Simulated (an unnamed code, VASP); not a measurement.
# Cross-check of MgO (Periclase) between VASP and the unnamed code, part 2 of 2

Wanted: the spread between two codes on one cell, functional and k mesh. The structure shown is the end of the unnamed-code relaxation below.

VASP 6.6.1 and the unnamed code.

So far: Set-up; the unnamed code: relaxation, HSE06.

### 3. VASP: single point, HSE06

Level of this step: HSE06; plane waves and PAW (Mg, O) (VASP).

The same cell, functional and mesh now go to VASP, with its own data sets.

Lines of VASP's logs that name or quote its potential files are left out.

The run reads the wave functions of an earlier VASP run, which isn't shown here.

Contents of INCAR:

```
SYSTEM = MgO
PREC = Accurate
ENCUT = 520
EDIFF = 1E-06
NELM = 100
ISMEAR = 0
SIGMA = 0.01
LREAL = .FALSE.
ALGO = Normal
LHFCALC = .TRUE.
AEXX = 0.25
GGA = PE
HFSCREEN = 0.208
LASPH = .TRUE.
NBANDS = 10
PRECFOCK = Fast
LORBIT = 11
LWAVE = .FALSE.
LCHARG = .FALSE.
KPAR = 8
ISIF = 2
```

Contents of POSCAR:

```
MgO
1.0
    0.0000000000      2.1009591691      2.1009591691
    2.1009591691      0.0000000000      2.1009591691
    2.1009591691      2.1009591691      0.0000000000
Mg O
1 1
Direct
    0.0000000000      0.0000000000      0.0000000000
    0.5000000000      0.5000000000      0.5000000000
```

Contents of KPOINTS:

```
Automatic mesh
0
Gamma
6 6 6
0 0 0
```

PAW data sets: Mg and O (PBE family, release 64).

The run is started by

```sh
$ mpirun -np 8 vasp_std
```

Numbers of over 12 decimals in the logs are rounded to 6 here.

The program printed:

```text
[banner, memory and clock lines left out]
running    8 mpi-ranks, on    1 nodes
 distrk:  each k-point on    1 cores,    8 groups
 distr:  one band on    1 cores,    1 groups

 POSCAR found type information on POSCAR MgO
 POSCAR found :  2 types and       2 ions
|                                                                             |
|           W    W    AA    RRRRR   N    N  II  N    N   GGGG   !!!           |
|           W    W   A  A   R    R  NN   N  II  NN   N  G    G  !!!           |
|           W    W  A    A  R    R  N N  N  II  N N  N  G       !!!           |
|           W WW W  AAAAAA  RRRRR   N  N N  II  N  N N  G  GGG   !            |
|           WW  WW  A    A  R   R   N   NN  II  N   NN  G    G                |
|           W    W  A    A  R    R  N    N  II  N    N   GGGG   !!!           |
|                                                                             |
|     For optimal performance we recommend to set                             |
|       NCORE = 2 up to number-of-cores-per-socket                            |
|     NCORE specifies how many cores store one orbital (NPAR=cpu/NCORE).      |
|     This setting can greatly improve the performance of VASP for DFT.       |
|     The default, NCORE=1 might be grossly inefficient on modern             |
|     multi-core architectures or massively parallel machines. Do your        |
|     Unfortunately you need to use the default for GW and RPA                |
|     calculations (for HF NCORE is supported but not extensively tested      |
|     yet).                                                                   |
|                                                                             |

 LDA part: xc-table for (Slater+PW92), standard interpolation
 found WAVECAR, reading the header
 POSCAR, INCAR and KPOINTS ok, starting setup
 FFT: planning ... GRIDC
 FFT: planning ... GRID_SOFT
 FFT: planning ... GRID
 reading WAVECAR
 the WAVECAR file was read successfully
 initial charge from wavefunction
 entering main loop
       N       E                     dE             d eps       ncg     rms          rms(c)
DAV:   1    -0.142091945620E+02   -0.14209E+02   -0.33442E-01   320   0.405E+00    0.287E-01
DAV:   2    -0.142105024514E+02   -0.13079E-02   -0.23984E-03   336   0.430E-01    0.201E-01
DAV:   3    -0.142100489017E+02    0.45355E-03   -0.39852E-04   332   0.125E-01    0.128E-01
DAV:   4    -0.142099077370E+02    0.14116E-03   -0.56889E-05   326   0.731E-02    0.779E-02
DAV:   5    -0.142098572132E+02    0.50524E-04   -0.18068E-05   322   0.527E-02    0.444E-02
DAV:   6    -0.142098408341E+02    0.16379E-04   -0.64449E-06   320   0.308E-02    0.254E-02
DAV:   7    -0.142098354004E+02    0.54337E-05   -0.21950E-06   324   0.167E-02    0.150E-02
DAV:   8    -0.142098336480E+02    0.17524E-05   -0.83864E-07   160   0.101E-02    0.901E-03
DAV:   9    -0.142098330543E+02    0.59373E-06   -0.32158E-07   162   0.686E-03
   1 F= -.14209833E+02 E0= -.14209833E+02  d E =-.173787E-32
```

OUTCAR, selected parts (step 3):

```text
ion  position               nearest neighbor table
   1  0.000  0.000  0.000-   2 2.10   2 2.10   2 2.10   2 2.10   2 2.10   2 2.10
   2  0.500  0.500  0.500-   1 2.10   1 2.10   1 2.10   1 2.10   1 2.10   1 2.10

  LATTYP: Found a face centered cubic cell.
 ALAT       =     4.2019183382

 Subroutine GETGRP returns: Found 48 space group operations
 (whereof 48 operations were pure point group operations)

The static configuration has the point symmetry O_h .

 Found     16 irreducible k-points:

   k-points           NKPTS =     16   k-points in BZ     NKDIM =    216   number of bands    NBANDS=     10

   dimension x,y,z NGX =    24 NGY =   24 NGZ =   24
   dimension x,y,z NGXF=    48 NGYF=   48 NGZF=   48

   ENCUT  =  520.0 eV  38.22 Ry    6.18 a.u.   5.52  5.52  5.52*2*pi/ulx,y,z

   NELECT =       8.0000    total number of electrons

 k-points in reciprocal lattice and weights: Automatic mesh
   0.00000000  0.00000000  0.00000000       0.005
   0.16666667  0.00000000  0.00000000       0.037
   0.33333333  0.00000000  0.00000000       0.037
   0.50000000  0.00000000  0.00000000       0.019
   0.16666667  0.16666667  0.00000000       0.028
   0.33333333  0.16666667  0.00000000       0.111
   0.50000000  0.16666667  0.00000000       0.111
  -0.33333333  0.16666667  0.00000000       0.111
  -0.16666667  0.16666667  0.00000000       0.056
[...]
-0.33333333  0.33333333  0.16666667       0.111
  -0.33333333  0.50000000  0.16666667       0.056

  exchange ACFDT corr.  =         0.00000000  see jH, gK, PRB 81, 115126

 average (electrostatic) potential at core
       1 -30.7065       2 -63.3775

 E-fermi :   2.0741

 k-point     1 :       0.0000    0.0000    0.0000
  band No.  band energies     occupation
      1     -16.8684      2.00000
      2       1.9929      2.00000
      3       1.9929      2.00000
      4       1.9929      2.00000
      5       8.5078      0.00000
      6      19.7880      0.00000
      7      19.7880      0.00000
      8      19.7880      0.00000
      9      23.7362      0.00000
    ...

 k-point     2 :       0.1667    0.0000    0.0000
  band No.  band energies     occupation
      1     -16.5671      2.00000
      2       0.4215      2.00000
      3       1.8009      2.00000
      4       1.8009      2.00000
      5       9.9731      0.00000
      6      17.4340      0.00000
      7      20.4043      0.00000
      8      20.4043      0.00000
      9      24.4027      0.00000
    ...

 k-point     3 :       0.3333    0.0000    0.0000
  band No.  band energies     occupation
      1     -15.8906      2.00000
      2      -1.9324      2.00000
      3       1.4413      2.00000
      4       1.4414      2.00000
      5      11.5286      0.00000
      6      16.4686      0.00000
      7      20.6564      0.00000
      8      20.6564      0.00000
      9      25.1655      0.00000
    ...

  Total       -0.0416719     -0.0416719     -0.0416719     -0.0000000     -0.0000000      0.0000000
  in kB       -3.5997410     -3.5997410     -3.5997410     -0.0000000     -0.0000000      0.0000000
  external PRESSURE =      -3.5997410 kB  Pullay stress =       0.0000000 kB

  energy-cutoff  :      520.00
  volume of cell :       18.55
      direct lattice vectors                 reciprocal lattice vectors
     0.000000000  2.100959169  2.100959169    -0.237986538  0.237986538  0.237986538
     2.100959169  0.000000000  2.100959169     0.237986538 -0.237986538  0.237986538
     2.100959169  2.100959169  0.000000000     0.237986538  0.237986538 -0.237986538

 POSITION                                       TOTAL-FORCE (eV/Angst)
 -----------------------------------------------------------------------------------
      0.00000      0.00000      0.00000         0.000000     -0.000000      0.000000
      2.10096      2.10096      2.10096        -0.000000      0.000000     -0.000000
 -----------------------------------------------------------------------------------
    total drift:                                0.000000      0.000000      0.000000

  FREE ENERGIE OF THE ION-ELECTRON SYSTEM (eV)
  ---------------------------------------------------
  free  energy   TOTEN  =       -14.2098330543 eV

  energy  without entropy=      -14.2098330543  energy(sigma->0) =      -14.20983305

 total charge
# of ion       s       p       d       tot
------------------------------------------
    1        0.145   0.180   0.079   0.404
    2        1.546   3.589   0.000   5.136
--------------------------------------------------
tot          1.691   3.769   0.079   5.539

[... 3 further parts left out ...]
```

The run ends at a pressure of -0.36 GPa.

### 4. Side by side

Known differences besides the potentials themselves: exact exchange at q = 0 is treated differently, which shows on coarse meshes; VASP keeps PBE cores, the unnamed code makes them for the functional; fixed occupations in the unnamed code, narrow Gaussian smearing in VASP; the data sets hold 16 valence electrons in the unnamed code (on its PAW soft_1 files) and 8 in VASP; the cutoff is 420 eV in the unnamed code and 520 eV in VASP; the unnamed code's pressure holds a Pulay correction, VASP's none; VASP takes a coarser grid for exact exchange (PRECFOCK = Fast). Total energies have different zeros and are not compared.

The two programs side by side:

```csv
quantity,unnamed code,VASP,difference
pressure (GPa),0.00,-0.36,+0.36
gap on the k mesh (eV),6.564,6.515,+0.049
```

A gap on the mesh is an upper bound, since the band edges may lie between its points.

### 5. Summary of results

| Quantity | Value |
| --- | --- |
| difference in gap on the k mesh (single point, HSE06) | 0.049 eV |

In words: The difference in gap on the k mesh is 0.049 eV (single point, HSE06), within the 0.08 eV picked in this series as the mark of a large difference. The data sets hold unlike numbers of valence electrons (16 in the unnamed code and 8 in VASP), so part of the differences may come from the potentials. 1 further pair of this series is not shown here. Such differences can come from data sets, numerical settings and the points named under the comparisons, not from the functional's error against experiment.

[Lines on the potential files, build, host, timing and source positions are cut from VASP's logs without a mark.]

[Logs are printed without paths, hosts, clocks, repeated set-up lines and the standing remarks that a program may print on its own settings, such as how far it seeks lower states.]

[Hosts, paths, dates, database ids (printed as entryN), source tags and the programs' standing remarks are cut or masked in the printed files.]

[VASP runs that did not converge can be left out without a line of their own.]
